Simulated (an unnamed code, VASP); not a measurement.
# B2O3 (P3_121) in two plane-wave programs, part 2 of 2

One calculation is typed for both programs; each brings its own data sets. How far apart do they land? The cell is taken from a series of runs on this material, whose earlier steps may have relaxed, scaled, displaced or heated it; both programs get it as it stands.

VASP 6.6.1 and the unnamed code.

So far: The structure; the unnamed code: relaxation of cell and atoms, r2SCAN.

## 3. VASP: relaxation of cell and atoms, r2SCAN

Level of this step: r2SCAN; plane waves and PAW (B, O) (VASP).

The same cell, functional, mesh and smearing now go to VASP, with its own data sets.

Lines of VASP's logs that name or quote its potential files are left out.

Contents of INCAR:

```
SYSTEM = B2O3
PREC = Accurate
ENCUT = 660
EDIFF = 1E-07
NELM = 120
ISMEAR = -1
SIGMA = 0.01
LREAL = .FALSE.
ALGO = Normal
METAGGA = R2SCAN
LASPH = .TRUE.
NBANDS = 51
LORBIT = 11
LWAVE = .FALSE.
LCHARG = .FALSE.
ISIF = 3
IBRION = 2
NSW = 80
EDIFFG = -0.005
GGA_COMPAT = .FALSE.
NELMIN = 4
EFERMI = MIDGAP
LMIXTAU = .TRUE.
KPAR = 4
```

Contents of POSCAR:

```
B2O3
1.0
    4.3374170000      0.0000000000      0.0000000000
   -2.1687090000      3.7563130000      0.0000000000
    0.0000000000      0.0000000000      8.3090240000
B O
6 9
Direct
    0.7669059466      0.6040349834      0.7749875516
    0.8371297095      0.2330944955      0.4416542183
    0.3959654587      0.1628707326      0.1083208850
    0.2330947966      0.8371294084      0.5583456613
    0.6040352845      0.7669056455      0.2250123280
    0.1628710337      0.3959651576      0.8916789946
    0.1490961737      0.5501765630      0.4612955143
    0.4498238791      0.5989193801      0.7946288477
    0.4010810620      0.8509042683      0.1279621810
    0.0000003716      0.8442674436      0.6666666065
    0.8442677447      0.0000000705      0.3333332731
    0.1557329985      0.1557326974      0.9999999398
    0.5501768641      0.1490958726      0.5387043653
    0.5989196812      0.4498235780      0.2053710320
    0.8509045694      0.4010807609      0.8720376986
```

Contents of KPOINTS:

```
Automatic mesh
0
Gamma
7 7 4
0 0 0
```

Potentials, in the order of the species: B and O (PBE family, release 64).

Started as:

```sh
mpirun -np 4 vasp_std
```

Numbers of over 12 decimals in the logs are rounded to 6 here.

What it wrote:

```text
[banner, memory and clock lines left out]
running    4 mpi-ranks, on    1 nodes
 distrk:  each k-point on    1 cores,    4 groups
 distr:  one band on    1 cores,    1 groups

 POSCAR found type information on POSCAR B O
 POSCAR found :  2 types and      15 ions
|                                                                             |
|               ----> ADVICE to this user running VASP <----                  |
|                                                                             |
|     You enforced a specific xc type in the INCAR file but a different       |
|     [... a line on the potential file left out ...]
|     I HOPE YOU KNOW WHAT YOU ARE DOING!                                     |
|                                                                             |

 LDA part: xc-table for (None), standard interpolation
 POSCAR, INCAR and KPOINTS ok, starting setup
 FFT: planning ... GRIDC
 FFT: planning ... GRID_SOFT
 FFT: planning ... GRID
 WAVECAR not read
 entering main loop
       N       E                     dE             d eps       ncg     rms          rms(c)
DAV:   1     0.428471717863E+03    0.42847E+03   -0.46143E+04  2856   0.166E+03
DAV:   2    -0.139199439452E+03   -0.56767E+03   -0.55018E+03  3397   0.365E+02
DAV:   3    -0.168587236263E+03   -0.29388E+02   -0.29216E+02  3517   0.829E+01
DAV:   4    -0.168890190952E+03   -0.30295E+00   -0.30260E+00  3568   0.901E+00
DAV:   5    -0.168893299658E+03   -0.31087E-02   -0.31078E-02  3549   0.901E-01    0.207E+01
DAV:   6    -0.146694275259E+03    0.22199E+02   -0.19054E+01  3263   0.187E+01    0.828E+00
DAV:   7    -0.135353592206E+03    0.11341E+02   -0.28872E+00  3304   0.105E+01    0.478E+00
DAV:   8    -0.148254054830E+03   -0.12900E+02   -0.42820E+00  3145   0.101E+01    0.280E+00
DAV:   9    -0.135312803461E+03    0.12941E+02   -0.21737E+00  2949   0.779E+00    0.210E-01
DAV:  10    -0.136160433516E+03   -0.84763E+00   -0.65328E-01  2954   0.578E+00    0.354E-01
DAV:  11    -0.136087684619E+03    0.72749E-01   -0.29655E-02  3112   0.126E+00    0.199E-01
DAV:  12    -0.136108568153E+03   -0.20884E-01   -0.54788E-02  2936   0.181E+00    0.600E-02
DAV:  13    -0.136126293582E+03   -0.17725E-01   -0.99375E-03  2986   0.719E-01    0.532E-02
DAV:  14    -0.136137066506E+03   -0.10773E-01   -0.15386E-03  3376   0.298E-01    0.268E-02
DAV:  15    -0.136140717628E+03   -0.36511E-02   -0.11841E-03  3005   0.247E-01    0.829E-03
DAV:  16    -0.136141080710E+03   -0.36308E-03   -0.19782E-04  3312   0.103E-01    0.755E-03
DAV:  17    -0.136141073081E+03    0.76297E-05   -0.56342E-05  3002   0.535E-02    0.432E-03
DAV:  18    -0.136141104379E+03   -0.31298E-04   -0.40100E-05  2991   0.475E-02    0.239E-03
DAV:  19    -0.136141125183E+03   -0.20804E-04   -0.38638E-06  3415   0.128E-02    0.172E-03
DAV:  20    -0.136141126909E+03   -0.17265E-05   -0.35403E-07  2817   0.394E-03    0.105E-03
DAV:  21    -0.136141128566E+03   -0.16570E-05   -0.30731E-07  2577   0.387E-03    0.273E-04
DAV:  22    -0.136141128976E+03   -0.41013E-06   -0.18816E-07  2450   0.336E-03    0.191E-04
DAV:  23    -0.136141128968E+03    0.86202E-08   -0.10906E-08  1699   0.637E-04
   1 F= -.13614113E+03 E0= -.13614113E+03  d E =-.136141E+03
[...]
2 F= -.13614106E+03 E0= -.13614106E+03  d E =0.728006E-04
[...]
3 F= -.13614123E+03 E0= -.13614123E+03  d E =-.965911E-04
[...]
4 F= -.13614129E+03 E0= -.13614129E+03  d E =-.627393E-04
[...]
5 F= -.13614129E+03 E0= -.13614129E+03  d E =-.649944E-04
[...]
6 F= -.13614130E+03 E0= -.13614130E+03  d E =-.842249E-05
[...]
7 F= -.13614130E+03 E0= -.13614130E+03  d E =-.922465E-05
 curvature:  -0.39 expect dE=-0.939E-05 dE for cont linesearch -0.118E-06
 trial: gam= 0.67858 g(F)=  0.223E-04 g(S)=  0.156E-05 ort = 0.343E-05 (trialstep = 0.688E+00)
 search vector abs. value=  0.466E-04
 bond charge predicted
       N       E                     dE             d eps       ncg     rms          rms(c)
DAV:   1    -0.136141316465E+03   -0.16650E-04   -0.47937E-03  2868   0.354E-01    0.198E-02
DAV:   2    -0.136141315662E+03    0.80328E-06   -0.96689E-05  3408   0.495E-02    0.767E-03
DAV:   3    -0.136141313543E+03    0.21185E-05   -0.30385E-06  3101   0.125E-02    0.358E-03
DAV:   4    -0.136141313516E+03    0.27450E-07   -0.28116E-06  2913   0.114E-02    0.125E-03
DAV:   5    -0.136141313702E+03   -0.18640E-06   -0.19108E-06  2886   0.109E-02    0.499E-04
DAV:   6    -0.136141313902E+03   -0.19996E-06   -0.92053E-07  2886   0.673E-03    0.538E-04
DAV:   7    -0.136141314231E+03   -0.32932E-06   -0.15407E-07  2092   0.272E-03    0.177E-04
DAV:   8    -0.136141314208E+03    0.23228E-07   -0.14310E-08  1917   0.778E-04
   8 F= -.13614131E+03 E0= -.13614131E+03  d E =-.144302E-04
 trial-energy change:   -0.000014  1 .order   -0.000015   -0.000018   -0.000012
 step:   1.9838(harm=  1.9838)  dis= 0.00071  next Energy=  -136.141326 (dE=-0.260E-04)
 reached required accuracy - stopping structural energy minimisation
```

OUTCAR, selected parts (step 3):

```text
ion  position               nearest neighbor table
   1  0.767  0.604  0.775-  10 1.37  15 1.37   8 1.37
   2  0.837  0.233  0.442-  11 1.37  13 1.37   7 1.37
   3  0.396  0.163  0.108-  12 1.37  14 1.37   9 1.37
   4  0.233  0.837  0.558-  10 1.37   7 1.37  13 1.37
   5  0.604  0.767  0.225-  11 1.37   9 1.37  14 1.37
   6  0.163  0.396  0.892-  12 1.37   8 1.37  15 1.37
   7  0.149  0.550  0.461-   4 1.37   2 1.37
   8  0.450  0.599  0.795-   6 1.37   1 1.37
   9  0.401  0.851  0.128-   5 1.37   3 1.37
  10  0.000  0.844  0.667-   1 1.37   4 1.37
  11  0.844  0.000  0.333-   5 1.37   2 1.37
  12  0.156  0.156  1.000-   6 1.37   3 1.37
  13  0.550  0.149  0.539-   2 1.37   4 1.37
  14  0.599  0.450  0.205-   3 1.37   5 1.37
  15  0.851  0.401  0.872-   1 1.37   6 1.37

  LATTYP: Found a hexagonal cell.
 ALAT       =     4.3374170000
 C/A-ratio  =     1.9156617867

 Subroutine GETGRP returns: Found  6 space group operations
 (whereof  2 operations were pure point group operations)

The static configuration has the point symmetry C_2 .
 The point group associated with its full space group is D_3 .

 Found     28 irreducible k-points:

   k-points           NKPTS =     28   k-points in BZ     NKDIM =     28   number of bands    NBANDS=     51

   dimension x,y,z NGX =    36 NGY =   36 NGZ =   70
   dimension x,y,z NGXF=    72 NGYF=   72 NGZF=  140

   ENCUT  =  660.0 eV  48.51 Ry    6.96 a.u.   9.09  9.09 17.41*2*pi/ulx,y,z

   NELECT =      72.0000    total number of electrons

 k-points in reciprocal lattice and weights: Automatic mesh
   0.00000000  0.00000000  0.00000000       0.005
   0.14285714  0.00000000  0.00000000       0.031
   0.28571429 -0.00000000  0.00000000       0.031
   0.42857143  0.00000000  0.00000000       0.031
   0.14285714  0.14285714  0.00000000       0.031
   0.28571429  0.14285714  0.00000000       0.061
   0.42857143  0.14285714  0.00000000       0.031
   0.28571429  0.28571429  0.00000000       0.031
   0.00000000  0.00000000  0.25000000       0.010
[...]
0.42857143  0.14285714  0.50000000       0.031
   0.28571429  0.28571429  0.50000000       0.031

 average (electrostatic) potential at core
       1 -32.6299       2 -32.6299       3 -32.6299       4 -32.6299       5 -32.6299
       6 -32.6299       7 -77.1835       8 -77.1835       9 -77.1835      10 -77.1888
      11 -77.1888      12 -77.1888      13 -77.1836      14 -77.1835      15 -77.1836

 E-fermi :   3.4351

 k-point     1 :       0.0000    0.0000    0.0000
  band No.  band energies     occupation
    ...
     32      -0.9888      2.00000
     33      -0.7604      2.00000
     34      -0.7604      2.00000
     35      -0.5647      2.00000
     36      -0.5442      2.00000
     37       7.2332      0.00000
     38       7.4921      0.00000
     39       7.4921      0.00000
     40       8.0133      0.00000
     41      10.6437      0.00000
    ...

 k-point     2 :       0.1429    0.0000    0.0000
  band No.  band energies     occupation
    ...
     32      -0.9186      2.00000
     33      -0.8486      2.00000
     34      -0.7836      2.00000
     35      -0.5151      2.00000
     36      -0.4768      2.00000
     37       7.3104      0.00000
     38       7.6364      0.00000
     39       7.7468      0.00000
     40       8.3813      0.00000
     41      10.5471      0.00000
    ...

 k-point     3 :       0.2857   -0.0000    0.0000
  band No.  band energies     occupation
    ...
     32      -0.7847      2.00000
     33      -0.6762      2.00000
     34      -0.6436      2.00000
     35      -0.4179      2.00000
     36      -0.3614      2.00000
     37       7.4569      0.00000
     38       8.0736      0.00000
     39       8.3523      0.00000
     40       9.3004      0.00000
     41      10.2009      0.00000
    ...

  Total       -0.0201408     -0.0201408     -0.0146593      0.0000000      0.0000000     -0.0000000
  in kB       -0.2381419     -0.2381419     -0.1733300      0.0000000      0.0000000     -0.0000000
  external PRESSURE =      -0.2165379 kB  Pullay stress =       0.0000000 kB

  energy-cutoff  :      660.00
  volume of cell :      135.50
      direct lattice vectors                 reciprocal lattice vectors
     4.339050879 -0.000000000  0.000000000     0.230465147  0.133059156 -0.000000000
    -2.169525940  3.757727981 -0.000000000     0.000000000  0.266118252  0.000000000
     0.000000000 -0.000000000  8.310562495    -0.000000000  0.000000000  0.120328799

 POSITION                                       TOTAL-FORCE (eV/Angst)
 -----------------------------------------------------------------------------------
      2.01661      2.26992      6.44037         0.003783      0.001089      0.001876
      3.12703      0.87634      3.67018        -0.000949     -0.003821      0.001876
      1.36494      0.61147      0.89999        -0.002834      0.002732      0.001876
     -0.80459      3.14626      4.64038        -0.002834     -0.002732     -0.001876
      0.95751      2.88139      1.87019        -0.000949      0.003821     -0.001876
     -0.15292      1.48781      7.41057         0.003783     -0.001089     -0.001876
     -0.54765      2.06700      3.83498        -0.001834     -0.002953      0.003061
      0.65328      2.24995      6.60516         0.003474     -0.000111      0.003061
     -0.10563      3.19851      1.06479        -0.001641      0.003065      0.003061
     -1.83160      3.17243      5.54037         0.000176     -0.000305     -0.000000
      3.66321      0.00000      2.77019        -0.000352      0.000000     -0.000000
      0.33792      0.58530      8.31056         0.000176      0.000305     -0.000000
      2.06390      0.55922      4.47559        -0.001641     -0.003065     -0.003061
      1.62188      1.69073      1.70540        -0.001834      0.002953     -0.003061
      2.82281      1.50778      7.24577         0.003474      0.000111     -0.003061
 -----------------------------------------------------------------------------------
    total drift:                               -0.002288      0.000654      0.002979

  FREE ENERGIE OF THE ION-ELECTRON SYSTEM (eV)
  ---------------------------------------------------
  free  energy   TOTEN  =      -136.1413142080 eV

  energy  without entropy=     -136.1413142080  energy(sigma->0) =     -136.14131421

 reached required accuracy - stopping structural energy minimisation

 total charge
# of ion       s       p       d       tot
------------------------------------------
    1        0.721   1.395   0.000   2.116
    2        0.721   1.395   0.000   2.116
    3        0.721   1.395   0.000   2.116
    4        0.721   1.395   0.000   2.116
    5        0.721   1.395   0.000   2.116
    6        0.721   1.395   0.000   2.116
    7        1.557   3.745   0.000   5.302
    8        1.557   3.745   0.000   5.302
    9        1.557   3.745   0.000   5.302
   10        1.556   3.760   0.000   5.316
   11        1.556   3.760   0.000   5.316
   12        1.556   3.760   0.000   5.316
   13        1.557   3.745   0.000   5.302
   14        1.557   3.745   0.000   5.302
   15        1.557   3.745   0.000   5.302
--------------------------------------------------
tot         18.335  42.116   0.000  60.451

[... 3 further parts left out ...]
```

The run keeps the 6 symmetry operations of its start, so it cannot find a distortion of lower symmetry.

## 4. Side by side

Known differences besides the potentials themselves: VASP keeps PBE cores, the unnamed code makes them for the functional; the cutoff is 500 eV in the unnamed code and 660 eV in VASP; the unnamed code adds a Pulay correction to the stress that steers its cell, VASP none. Total energies have different zeros and are not compared.

Both answers:

| quantity | unnamed code | VASP | difference |
| --- | --- | --- | --- |
| volume (Å³) | 137.03 | 135.50 | +1.12 % |
| edge a after relaxation, in the typed setting (Å) | 4.342 | 4.339 | +0.08 % |
| edge c after relaxation, in the typed setting (Å) | 8.391 | 8.311 | +0.97 % |

## 5. Outcome

```yaml
difference_in_volume_relaxation_of_cell_and_atoms_r2scan: 1.1 %
```

In words: The difference in volume is 1.1 % (relaxation of cell and atoms, r2SCAN), within the 1.2 % picked in this series as the mark of a large difference, as far as the stopping tolerances let one tell. How closely two codes agree says nothing of how well the functional describes the real material.

[Lines on the potential files, build, host, timing and source positions are cut from VASP's logs without a mark.]

[Logs are printed without paths, hosts, clocks, repeated set-up lines and the standing remarks that a program may print on its own settings, such as how far it seeks lower states.]

[Hosts, paths, dates, database ids (printed as entryN), source tags and the programs' standing remarks are cut or masked in the printed files.]

[VASP runs that did not converge can be left out without a line of their own.]
